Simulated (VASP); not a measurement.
# Cr2B (I4/mcm) in VASP: single point with PBEsol

Aim: the single point of Cr2B with PBEsol.

Program: VASP 6.6.1. These are calculated values, not measurements. Logs are shortened: lines on timing, memory, paths and dates and some standing lists are left out, and cuts for length are marked.

### Step 1. The cell of the first run

Symmetry: I4/mcm, No. 140, tetragonal system. Conventional cell: a = 5.085 Å, b = 5.085 Å, c = 4.234 Å, α = 90.00°, β = 90.00°, γ = 90.00°. Cr (site symmetry m2m) has 4 B at 2.17 Å and 11 Cr at 2.38 to 2.70 Å within 2.9 Å. B (site symmetry 422) has 2 B at 2.12 Å and 8 Cr at 2.17 Å within 2.8 Å.

### Step 2. Single point, PBEsol

Contents of POSCAR:

```
Cr2B
1.0
   -2.5427024099      2.5427024099      2.1170972612
    2.5427024099     -2.5427024099      2.1170972612
    2.5427024099      2.5427024099     -2.1170972612
Cr B
4 2
Direct
    0.6653880395      0.1653880395      0.8307760790
    0.1653880395      0.3346119605      0.5000000000
    0.3346119605      0.8346119605      0.1692239210
    0.8346119605      0.6653880395      0.5000000000
    0.2500000000      0.2500000000      0.0000000000
    0.7500000000      0.7500000000      0.0000000000
```

Contents of INCAR.step1:

```
SYSTEM = Cr2B
ALGO = Fast
EDIFF = 1E-6
ENCUT = 520
GGA = PS
ISIF = 2
ISMEAR = 0
LASPH = .TRUE.
LCHARG = .TRUE.
LMAXMIX = 4
LREAL = .FALSE.
LWAVE = .FALSE.
NBANDS = 36
NELM = 100
PREC = Accurate
SIGMA = 0.1
```

Contents of KPOINTS.step1:

```
k-points
0
G
  12 12 12
  0 0 0
```

Contents of INCAR.step2:

```
SYSTEM = Cr2B
ALGO = Fast
EDIFF = 1E-6
ENCUT = 520
GGA = PS
ICHARG = 11
ISIF = 2
ISMEAR = -5
LASPH = .TRUE.
LCHARG = .FALSE.
LMAXMIX = 4
LORBIT = 11
LREAL = .FALSE.
LWAVE = .FALSE.
NEDOS = 1001
NELM = 100
PREC = Accurate
SIGMA = 0.1
```

Contents of KPOINTS.step2:

```
k-points
0
G
  18 18 18
  0 0 0
```

Potentials or basis: VASP PAW PBE potentials, release 64 (Cr_pv, B).

On the command line:

```sh
$ cat potpaw_PBE.64/Cr_pv/POTCAR potpaw_PBE.64/B/POTCAR > POTCAR
$ cp INCAR.step1 INCAR
$ cp KPOINTS.step1 KPOINTS
$ mpirun -np 1 vasp_std > vasp.out
$ cp INCAR.step2 INCAR
$ cp KPOINTS.step2 KPOINTS
$ mpirun -np 1 vasp_std > vasp.out
```

OUTCAR:

```text
SYSTEM = Cr2B
   EDIFF = 1E-6
   ENCUT = 520
   GGA = PS
   ICHARG = 11
   ISIF = 2
   ISMEAR = -5
   LASPH = .TRUE.
   LORBIT = 11
   LREAL = .FALSE.
   NELM = 100
   PREC = Accurate

 ion  position               nearest neighbor table
   1  0.665  0.165  0.831-   5 2.17   6 2.17   5 2.17   6 2.17   3 2.38   3 2.44   3 2.44   2 2.68
                             4 2.68   4 2.68   2 2.68   4 2.70   2 2.70   2 2.70   4 2.70
   2  0.165  0.335  0.500-   6 2.17   5 2.17   5 2.17   6 2.17   4 2.38   4 2.44   4 2.44   3 2.68
                             1 2.68   3 2.68   1 2.68   1 2.70   3 2.70   1 2.70   3 2.70
   3  0.335  0.835  0.169-   5 2.17   6 2.17   5 2.17   6 2.17   1 2.38   1 2.44   1 2.44   2 2.68
                             4 2.68   4 2.68   2 2.68   4 2.70   2 2.70   4 2.70   2 2.70
   4  0.835  0.665  0.500-   5 2.17   6 2.17   6 2.17   5 2.17   2 2.38   2 2.44   2 2.44   1 2.68
                             1 2.68   3 2.68   3 2.68   3 2.70   1 2.70   1 2.70   3 2.70
   5  0.250  0.250  0.000-   6 2.12   6 2.12   1 2.17   2 2.17   3 2.17   4 2.17   2 2.17   4 2.17
                             1 2.17   3 2.17
   6  0.750  0.750  0.000-   5 2.12   5 2.12   1 2.17   3 2.17   4 2.17   3 2.17   4 2.17   1 2.17
                             2 2.17   2 2.17

  LATTYP: Found a body centered tetragonal cell.
 ALAT       =     5.0854048198
 C/A-ratio  =     0.8326170035

  Lattice vectors:

 A1 = (  -2.5427024099,   2.5427024099,   2.1170972612)
 A2 = (   2.5427024099,  -2.5427024099,   2.1170972612)
 A3 = (   2.5427024099,   2.5427024099,  -2.1170972612)

Analysis of symmetry for initial positions (statically):
=====================================================================
 Subroutine PRICEL returns:
 Original cell was already a primitive cell.

 Routine SETGRP: Setting up the symmetry group for a
 body centered tetragonal supercell.

 Subroutine GETGRP returns: Found 16 space group operations
 (whereof  8 operations were pure point group operations)
 out of a pool of 16 trial point group operations.

The static configuration has the point symmetry C_4h.
 The point group associated with its full space group is D_4h.

Analysis of symmetry for dynamics (positions and initial velocities):
=====================================================================
 Subroutine PRICEL returns:
 Original cell was already a primitive cell.

 Routine SETGRP: Setting up the symmetry group for a
 body centered tetragonal supercell.

 Subroutine GETGRP returns: Found 16 space group operations
 (whereof  8 operations were pure point group operations)
 out of a pool of 16 trial point group operations.

The dynamic configuration has the point symmetry C_4h.
 The point group associated with its full space group is D_4h.

 Subroutine INISYM returns: Found 16 space group operations
 (whereof  8 operations are pure point group operations),
 and found     1 'primitive' translations

----------------------------------------------------------------------------------------

                                     Primitive cell

  volume of cell :      54.7510

  direct lattice vectors                    reciprocal lattice vectors
    -2.542702410  2.542702410  2.117097261     0.000000000  0.196641179  0.236172428
     2.542702410 -2.542702410  2.117097261     0.196641179  0.000000000  0.236172428
     2.542702410  2.542702410 -2.117097261     0.196641179  0.196641179  0.000000000

  length of vectors
     4.172861357  4.172861357  4.172861357     0.307319327  0.307319327  0.278092622

  position of ions in fractional coordinates (direct lattice)
     0.665388040  0.165388040  0.830776079
     0.165388040  0.334611960  0.500000000
     0.334611960  0.834611960  0.169223921
     0.834611960  0.665388040  0.500000000
     0.250000000  0.250000000  0.000000000
     0.750000000  0.750000000  0.000000000

  ion indices of the primitive-cell ions
   primitive index   ion index
                 1           1
                 2           2
                 3           3
                 4           4
                 5           5
                 6           6

----------------------------------------------------------------------------------------

 KPOINTS: k-points

Automatic generation of k-mesh.
 Grid dimensions read from file:
 generate k-points for:   18   18   18

 Generating k-lattice:

  Cartesian coordinates                     Fractional coordinates (reciprocal lattice)
     0.000000000  0.010924510  0.013120690     0.055555556  0.000000000  0.000000000
     0.010924510  0.000000000  0.013120690     0.000000000  0.055555556  0.000000000
     0.010924510  0.010924510  0.000000000     0.000000000  0.000000000  0.055555556

  Length of vectors
     0.017073296  0.017073296  0.015449590

  Shift w.r.t. Gamma in fractional coordinates (k-lattice)
     0.000000000  0.000000000  0.000000000

 TETIRR: Found  14167 inequivalent tetrahedra from    34992

 Subroutine IBZKPT returns following result:
 ===========================================

 Found    480 irreducible k-points:

 Following reciprocal coordinates:
            Coordinates               Weight
  0.000000  0.000000  0.000000      1.000000
  0.055556  0.000000  0.000000      8.000000
  0.111111  0.000000  0.000000      8.000000
  0.166667  0.000000  0.000000      8.000000
  0.222222  0.000000  0.000000      8.000000
  0.277778  0.000000  0.000000      8.000000
[... 16 lines left out ...]
 -0.277778  0.055556  0.000000     16.000000
 -0.222222  0.055556  0.000000     16.000000
 [... further k-points ...]
   k-points           NKPTS =    480   k-points in BZ     NKDIM =    480   number of bands    NBANDS=     32
   number of dos      NEDOS =   1001   number of ions     NIONS =      6
   total plane-waves  NPLWV =  32768
   dimension x,y,z NGX =    32 NGY =   32 NGZ =   32
   dimension x,y,z NGXF=    64 NGYF=   64 NGZF=   64
   ions per type =               4   2
   NGX,Y,Z   is equivalent  to a cutoff of  12.75, 12.75, 12.75 a.u.
   NGXF,Y,Z  is equivalent  to a cutoff of  25.50, 25.50, 25.50 a.u.
 SYSTEM =  Cr2B
   PREC   = accura    normal or accurate (medium, high low for compatibility)
   ISTART =      0    job   : 0-new  1-cont  2-samecut
   ICHARG =     11    charge: 1-file 2-atom 10-const
   ISPIN  =      1    spin polarized calculation?
   LNONCOLLINEAR =      F non collinear calculations
   LSORBIT =      F    spin-orbit coupling
   LASPH  =      T    aspherical Exc in radial PAW
   ENCUT  =  520.0 eV  38.22 Ry    6.18 a.u.   7.76  7.76  7.76*2*pi/ulx,y,z
   NELM   =    100;   NELMIN=  2; NELMDL=  0     # of ELM steps
   EDIFF  = 0.1E-05   stopping-criterion for ELM
   LREAL  =      F    real-space projection
   EDIFFG = 0.1E-04   stopping-criterion for IOM
   NSW    =      0    number of steps for IOM
   IBRION =     -1    ionic relax: 0-MD 1-quasi-New 2-CG
   NFREE  =      0    steps in history (QN), initial steepest desc. (CG)
   ISIF   =      2    stress and relaxation
   ISYM   =      2    0-nonsym 1-usesym 2-fastsym
   POTIM  = 0.5000    time-step for ionic-motion
   TEBEG  =    0.0;   TEEND  =   0.0 temperature during run
   PSTRESS=    0.0 pullay stress
   NELECT =      54.0000    total number of electrons
   NUPDOWN=      -1.0000    fix difference up-down
   EMIN   =  10.00;   EMAX   =-10.00  energy-range for DOS
   EFERMI =   0.00;   METHOD = LEGACY
   ISMEAR =    -5;   SIGMA  =   0.10  broadening in eV -4-tet -1-fermi 0-gaus
   EFERMI_NEDOS =   21; number of points for ismear=-14 and -15
   IALGO  =     68    algorithm
   IMIX   =      4    mixing-type and parameters
     AMIX     =   0.40;   BMIX     =  1.00
     AMIX_MAG =   1.60;   BMIX_MAG =  1.00
  volume/ion in A,a.u.               =       9.13        61.58
  Fermi-wavevector in a.u.,A,eV,Ry     =   1.629579  3.079458 36.130655  2.655528
  Thomas-Fermi vector in A             =   2.722022
   LORBIT       =     11    0 simple, 1 ext, 2 COOP (PROOUT), +10 PAW based schemes
   GGA     = PS    functional components
   LHFCALC =     F    Hartree Fock is set to
   AEXX    =    0.0000 exact exchange contribution
   IVDW    =     0    specifies the selected vdW correction
   LEPSILON=     F    determine dielectric tensor
   LRPA    =     F    only Hartree local field effects (RPA)
 non-spin polarized calculation
 RMM-DIIS sequential band-by-band and
 Fermi weights with tetrahedron method with Bloechl corrections
  energy-cutoff  :      520.00
  volume of cell :       54.75
 maximum number of plane-waves:      1499

 number of electron      54.0000010 magnetization

 Free energy of the ion-electron system (eV)
  ---------------------------------------------------
  ext. energy  EPLUGINS =         0.00000000
  ---------------------------------------------------
  free energy    TOTEN  =       -57.56910978 eV

  energy without entropy =      -57.56910978  energy(sigma->0) =      -57.56910978

 E-fermi :  11.0282     XC(G=0): -13.9933

 val. band max:       11.0455361928   @ k =  -0.1667  -0.4444   0.1111
 cond. band min:      10.9621637408   @ k =  -0.1667  -0.4444   0.1667
 fundamental gap:     -0.0833724520
 Fermi energy:        11.0282061527

 k-point     1 :       0.0000    0.0000    0.0000
  band No.  band energies     occupation
      1     -32.1138      2.00000
      2     -32.0813      2.00000
      3     -32.0813      2.00000
      4     -32.0637      2.00000
      5     -32.0637      2.00000
      6     -31.9770      2.00000
[... 24 lines left out ...]
     31      12.3653      0.00000
     32      12.3654      0.00000
[... 774 lines left out ...]
      2     -32.1519      2.00000
      3     -32.1268      2.00000
      4     -31.9902      2.00000
      5     -31.9784      2.00000
      6     -31.9435      2.00000
[... 24 lines left out ...]
     31      12.3052      0.00000
     32      12.4870      0.00000

 [... further k-points ...]

------------------------ aborting loop because EDIFF is reached ----------------------------------------

  FORCE on cell =-STRESS in cart. coord.  units (eV):
  Direction    XX          YY          ZZ          XY          YZ          ZX
  --------------------------------------------------------------------------------------
  -------------------------------------------------------------------------------------
  Total       -0.2696812     -0.2696812     -0.0892789      0.0000000     -0.0000000      0.0000000
  in kB       -7.8916781     -7.8916781     -2.6125681      0.0000000     -0.0000000      0.0000000
  external PRESSURE =      -6.1319748 kB  Pullay stress =       0.0000000 kB

 VOLUME and BASIS-vectors are now :
 -----------------------------------------------------------------------------
  energy-cutoff  :      520.00
  volume of cell :       54.75
      direct lattice vectors                 reciprocal lattice vectors
    -2.542702410  2.542702410  2.117097261     0.000000000  0.196641179  0.236172428
     2.542702410 -2.542702410  2.117097261     0.196641179  0.000000000  0.236172428
     2.542702410  2.542702410 -2.117097261     0.196641179  0.196641179  0.000000000

 POSITION                                       TOTAL-FORCE (eV/Angst)
 -----------------------------------------------------------------------------------
      0.84107      3.38377      0.00000        -0.019241     -0.019241      0.000000
      1.70164      0.84107      0.00000         0.019241     -0.019241     -0.000000
      1.70164     -0.84107      2.11710         0.019241      0.019241     -0.000000
      0.84107      1.70164      2.11710        -0.019241      0.019241     -0.000000
      0.00000      0.00000      1.05855         0.000000      0.000000     -0.000000
      0.00000      0.00000      3.17565         0.000000      0.000000     -0.000000
 -----------------------------------------------------------------------------------
    total drift:                               -0.000000     -0.000000      0.000000

  FREE ENERGIE OF THE ION-ELECTRON SYSTEM (eV)
  ---------------------------------------------------
  free  energy   TOTEN  =       -57.5691097813 eV

  energy  without entropy=      -57.5691097813  energy(sigma->0) =      -57.56910978

 total charge

# of ion       s       p       d       tot
------------------------------------------
    1        0.406   6.481   4.307  11.193
    2        0.406   6.481   4.307  11.193
    3        0.406   6.481   4.307  11.193
    4        0.406   6.481   4.307  11.193
    5        0.707   1.210   0.000   1.917
    6        0.707   1.210   0.000   1.917
--------------------------------------------------
tot          3.038  28.343  17.226  48.607
```

Wall time 13 min (1 thread of Intel Xeon Platinum 8488C (Sapphire Rapids), shared host); peak memory 0.74 GiB.

What came out:

```yaml
Valence_electrons_inside_the_program's_atomic_spheres: Cr 11.19; B 1.92
```

Caveat: the PAW data sets were made with another functional, which shifts forces and pressure a little; the run has no spin polarisation. Spin polarisation is off, so any magnetic state and its effect on volume and gap are missing.
